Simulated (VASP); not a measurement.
# ScIn3 (Pm-3m) in VASP: a series of runs, part 2 of 2

VASP 6.6.1. The steps go on from the part before.

### 4 Relaxation of cell and atoms, r2SCAN

This run uses another cell than the first one, of 22.18 Å³/atom, 0.939 times its volume.

Contents of POSCAR:

```
ScIn3
1.0
    4.4600000000      0.0000000000      0.0000000000
    0.0000000000      4.4600000000      0.0000000000
    0.0000000000      0.0000000000      4.4600000000
Sc In
1 3
Direct
    0.0000000000      0.0000000000      0.0000000000
    0.0000000000      0.5000000000      0.5000000000
    0.5000000000      0.0000000000      0.5000000000
    0.5000000000      0.5000000000      0.0000000000
```

Contents of INCAR.step1:

```
PREC = Accurate
ENCUT = 600
ISMEAR = -1
SIGMA = 0.1
LREAL = F
LASPH = T
NELM = 100
GGA = PE
ALGO = Normal
EDIFF = 1E-4
LWAVE = T
LCHARG = F
```

Contents of INCAR.step2:

```
PREC = Accurate
ENCUT = 600
EDIFF = 1E-6
ISMEAR = -1
SIGMA = 0.1
LREAL = F
LASPH = T
NELM = 100
ALGO = Normal
ISIF = 3
LWAVE = F
LCHARG = F
METAGGA = R2SCAN
LMIXTAU = T
IBRION = 2
NSW = 80
EDIFFG = -0.01
ISTART = 1
```

Contents of KPOINTS:

```
regular mesh
0
Gamma
  7 7 7
```

Potentials or basis: VASP PAW PBE potentials, release 64 (Sc_sv, In_d).

Started as:

```sh
$ cat potpaw_PBE.64/Sc_sv/POTCAR potpaw_PBE.64/In_d/POTCAR > POTCAR
$ cp INCAR.step1 INCAR
$ mpirun -np 1 vasp_std > vasp.out
$ cp INCAR.step2 INCAR
$ mpirun -np 1 vasp_std > vasp.out
```

OUTCAR:

```text
PREC = Accurate
   ENCUT = 600
   EDIFF = 1E-6
   ISMEAR = -1
   LREAL = F
   LASPH = T
   NELM = 100
   ISIF = 3
   METAGGA = R2SCAN
   IBRION = 2
   NSW = 80
   EDIFFG = -0.01
   ISTART = 1

 ion  position               nearest neighbor table
   1  0.000  0.000  0.000-   2 3.15   3 3.15   4 3.15   2 3.15   3 3.15   2 3.15   4 3.15   2 3.15
                             3 3.15   4 3.15   3 3.15   4 3.15
   2  0.000  0.500  0.500-   1 3.15   3 3.15   4 3.15   1 3.15   4 3.15   1 3.15   3 3.15   1 3.15
                             3 3.15   4 3.15   4 3.15   3 3.15
   3  0.500  0.000  0.500-   1 3.15   2 3.15   4 3.15   1 3.15   4 3.15   2 3.15   4 3.15   4 3.15
                             1 3.15   2 3.15   1 3.15   2 3.15
   4  0.500  0.500  0.000-   1 3.15   2 3.15   3 3.15   2 3.15   3 3.15   1 3.15   3 3.15   3 3.15
                             1 3.15   2 3.15   2 3.15   1 3.15

  LATTYP: Found a simple cubic cell.
 ALAT       =     4.4600000000

  Lattice vectors:

 A1 = (   4.4600000000,   0.0000000000,   0.0000000000)
 A2 = (   0.0000000000,   4.4600000000,   0.0000000000)
 A3 = (   0.0000000000,   0.0000000000,   4.4600000000)

Analysis of symmetry for initial positions (statically):
=====================================================================
 Subroutine PRICEL returns:
 Original cell was already a primitive cell.

 Routine SETGRP: Setting up the symmetry group for a
 simple cubic supercell.

 Subroutine GETGRP returns: Found 48 space group operations
 (whereof 48 operations were pure point group operations)
 out of a pool of 48 trial point group operations.

The static configuration has the point symmetry O_h .

Analysis of symmetry for dynamics (positions and initial velocities):
=====================================================================
 Subroutine PRICEL returns:
 Original cell was already a primitive cell.

 Routine SETGRP: Setting up the symmetry group for a
 simple cubic supercell.

 Subroutine GETGRP returns: Found 48 space group operations
 (whereof 48 operations were pure point group operations)
[... 111 lines left out ...]
   PSTRESS=    0.0 pullay stress
   NELECT =      50.0000    total number of electrons
   NUPDOWN=      -1.0000    fix difference up-down
   EMIN   =  10.00;   EMAX   =-10.00  energy-range for DOS
   EFERMI =   0.00;   METHOD = LEGACY
   ISMEAR =    -1;   SIGMA  =   0.10  broadening in eV -4-tet -1-fermi 0-gaus
   EFERMI_NEDOS =   21; number of points for ismear=-14 and -15
   IALGO  =     38    algorithm
   IMIX   =      4    mixing-type and parameters
     AMIX     =   0.40;   BMIX     =  1.00
     AMIX_MAG =   1.60;   BMIX_MAG =  1.00
  volume/ion in A,a.u.               =      22.18       149.67
  Fermi-wavevector in a.u.,A,eV,Ry     =   1.352270  2.555419 24.880066  1.828633
  Thomas-Fermi vector in A             =   2.479622
   LORBIT       =      0    0 simple, 1 ext, 2 COOP (PROOUT), +10 PAW based schemes
   METAGGA = R2SCAN    functional components
   LHFCALC =     F    Hartree Fock is set to
   AEXX    =    0.0000 exact exchange contribution
   IVDW    =     0    specifies the selected vdW correction
   LEPSILON=     F    determine dielectric tensor
   LRPA    =     F    only Hartree local field effects (RPA)
 conjugate gradient relaxation of ions
 non-spin polarized calculation
  energy-cutoff  :      600.00
  volume of cell :       88.72
 maximum number of plane-waves:      2976
 NGX is ok and might be reduce to    36
   NGX = 17   NGY = 17   NGZ = 17

--------------------------------------- Ionic step        1  -------------------------------------------

 number of electron      50.0000012 magnetization

 Free energy of the ion-electron system (eV)
  ---------------------------------------------------
  ext. energy  EPLUGINS =         0.00000000
  ---------------------------------------------------
  free energy    TOTEN  =       -80.70957402 eV

  energy without entropy =      -80.64237204  energy(sigma->0) =      -80.67597303

------------------------ aborting loop because EDIFF is reached ----------------------------------------

  FORCE on cell =-STRESS in cart. coord.  units (eV):
  Direction    XX          YY          ZZ          XY          YZ          ZX
  --------------------------------------------------------------------------------------
  -------------------------------------------------------------------------------------
  Total        0.9365481      0.9365481      0.9365481      0.0000000      0.0000000     -0.0000000
  in kB       16.9136017     16.9136017     16.9136017      0.0000000      0.0000000     -0.0000000
  external PRESSURE =      16.9136017 kB  Pullay stress =       0.0000000 kB
[... 63 lines left out ...]
--------------------------------------- Ionic step        3  -------------------------------------------

 number of electron      50.0000042 magnetization

 Free energy of the ion-electron system (eV)
  ---------------------------------------------------
  ext. energy  EPLUGINS =         0.00000000
  ---------------------------------------------------
  free energy    TOTEN  =       -80.72111241 eV

  energy without entropy =      -80.65180574  energy(sigma->0) =      -80.68645908

 E-fermi :   8.0718     XC(G=0): -11.6474

 val. band max:        8.0493272671   @ k =   0.2857   0.1429   0.0000
 cond. band min:       8.0935602786   @ k =   0.2857   0.1429   0.1429
 fundamental gap:      0.0442330114
 Fermi energy:         8.0718109673

 k-point     1 :       0.0000    0.0000    0.0000
  band No.  band energies     occupation
      1     -44.0563      2.00000
      2     -21.7355      2.00000
      3     -21.7355      2.00000
      4     -21.7355      2.00000
      5      -7.5346      2.00000
      6      -7.5244      2.00000
[... 680 lines left out ...]
  FREE ENERGIE OF THE ION-ELECTRON SYSTEM (eV)
  ---------------------------------------------------
  free  energy   TOTEN  =       -80.7211124106 eV

  energy  without entropy=      -80.6518057432  energy(sigma->0) =      -80.68645908

 reached required accuracy - stopping structural energy minimisation
```

OUTCAR.step1:

```text
PREC = Accurate
   ENCUT = 600
   ISMEAR = -1
   LREAL = F
   LASPH = T
[... 884 lines left out ...]
      0.00000      0.00000      0.00000         0.000000      0.000000      0.000000
      0.00000      2.23000      2.23000         0.000000      0.000000      0.000000
      2.23000      0.00000      2.23000         0.000000      0.000000      0.000000
      2.23000      2.23000      0.00000         0.000000      0.000000      0.000000
 -----------------------------------------------------------------------------------
    total drift:                                0.000000      0.000000      0.000000

  FREE ENERGIE OF THE ION-ELECTRON SYSTEM (eV)
  ---------------------------------------------------
  free  energy   TOTEN  =       -15.1318119913 eV

  energy  without entropy=      -15.0602215544  energy(sigma->0) =      -15.09601677
```

OSZICAR.step1:

```text
N       E                     dE             d eps       ncg     rms          rms(c)
DAV:   1     0.553465078718E+03    0.55347E+03   -0.25882E+04  1200   0.252E+03
DAV:   2     0.396113278285E+02   -0.51385E+03   -0.50833E+03  1200   0.613E+02
DAV:   3    -0.139703397708E+02   -0.53582E+02   -0.52922E+02  1480   0.233E+02
DAV:   4    -0.162082538967E+02   -0.22379E+01   -0.22184E+01  1670   0.506E+01
DAV:   5    -0.163149900843E+02   -0.10674E+00   -0.10666E+00  1856   0.110E+01    0.911E+00
DAV:   6    -0.152283614517E+02    0.10866E+01   -0.50670E+00  1640   0.166E+01    0.331E+00
DAV:   7    -0.151605207715E+02    0.67841E-01   -0.49015E-01  1720   0.653E+00    0.201E+00
DAV:   8    -0.151339100704E+02    0.26611E-01   -0.13750E-01  1640   0.341E+00    0.545E-01
DAV:   9    -0.151325261293E+02    0.13839E-02   -0.33709E-02  1598   0.193E+00    0.220E-01
DAV:  10    -0.151317697124E+02    0.75642E-03   -0.53186E-03  1854   0.659E-01    0.844E-02
DAV:  11    -0.151318119913E+02   -0.42279E-04   -0.28789E-04  1120   0.130E-01
   1 F= -.15131812E+02 E0= -.15096017E+02  d E =-.715904E-01
```

Run time: 13 min. Hardware: 1 thread of Oxide Virtual Turin-like, shared host; peak memory 0.22 GiB.

Results:

```
Free energy                            : -80.7211 eV
Relaxed volume                         : 22.74 Å³/atom
Relaxed cell                           : a = 4.497 Å, b = 4.497 Å, c = 4.497 Å, α = 90.00°, β = 90.00°, γ = 90.00°
Space group after relaxing (to 0.05 Å) : Pm-3m (No. 221)
Energy gained by relaxing              : 2.9 meV/atom
Ionic steps                            : 3
Pressure after relaxing                : 0.0 GPa
Band gap on the k mesh                 : zero (band 25 reaches 8.34 eV, above the bottom of band 26 at 5.37 eV)
```

The path:
| step | energy change (eV) | largest force (eV/Å) | pressure (GPa) | volume (Å³) |
| --- | --- | --- | --- | --- |
| 1 | 0.0000 | 0.0000 | 1.69 | 88.72 |
| 2 | -0.0102 | 0.0000 | -0.54 | 91.76 |
| 3 | -0.0115 | 0.0000 | 0.01 | 90.96 |

Final structure:
```yaml
crystal:
  lattice:
    - [4.49726, 0.00000, 0.00000]
    - [0.00000, 4.49726, 0.00000]
    - [0.00000, 0.00000, 4.49726]
  atoms:
    - { symbol: Sc, position: [0.00000, 0.00000, 0.00000] }
    - { symbol: In, position: [0.00000, 0.50000, 0.50000] }
    - { symbol: In, position: [0.50000, 0.00000, 0.50000] }
    - { symbol: In, position: [0.50000, 0.50000, 0.00000] }
```

Caveat: the PAW data sets were made with another functional, which shifts forces and pressure a little; spin-orbit coupling is left out, which moves the levels of the heavy elements. Zero-point motion and thermal expansion aren't in these numbers.

### 5 The runs side by side

| task | cell | k mesh | cutoff (eV) | gap on the mesh (eV) | pressure (GPa) |
| --- | --- | --- | --- | --- | --- |
| single point | a = 4.554 Å, 4 atoms | 8 × 8 × 8 | 520 | none | -2.3 |
| single point | a = 4.583 Å, 4 atoms | 8 × 8 × 8 | 520 | none | -3.2 |
| relaxation of cell and atoms | relaxed from a = 4.460 Å, 4 atoms | 7 × 7 × 7 | 600 | none | 0.0 |

Alike in all rows: level r2SCAN; potentials or basis VASP PAW PBE potentials, release 64 (Sc_sv, In_d); no spin polarisation; smearing fermi-dirac 0.1 eV.

Caveats: the PAW data sets were made with another functional, which shifts forces and pressure a little; spin-orbit coupling is left out, which moves the levels of the heavy elements.

Absolute energies hang on the potentials; compare differences alone.
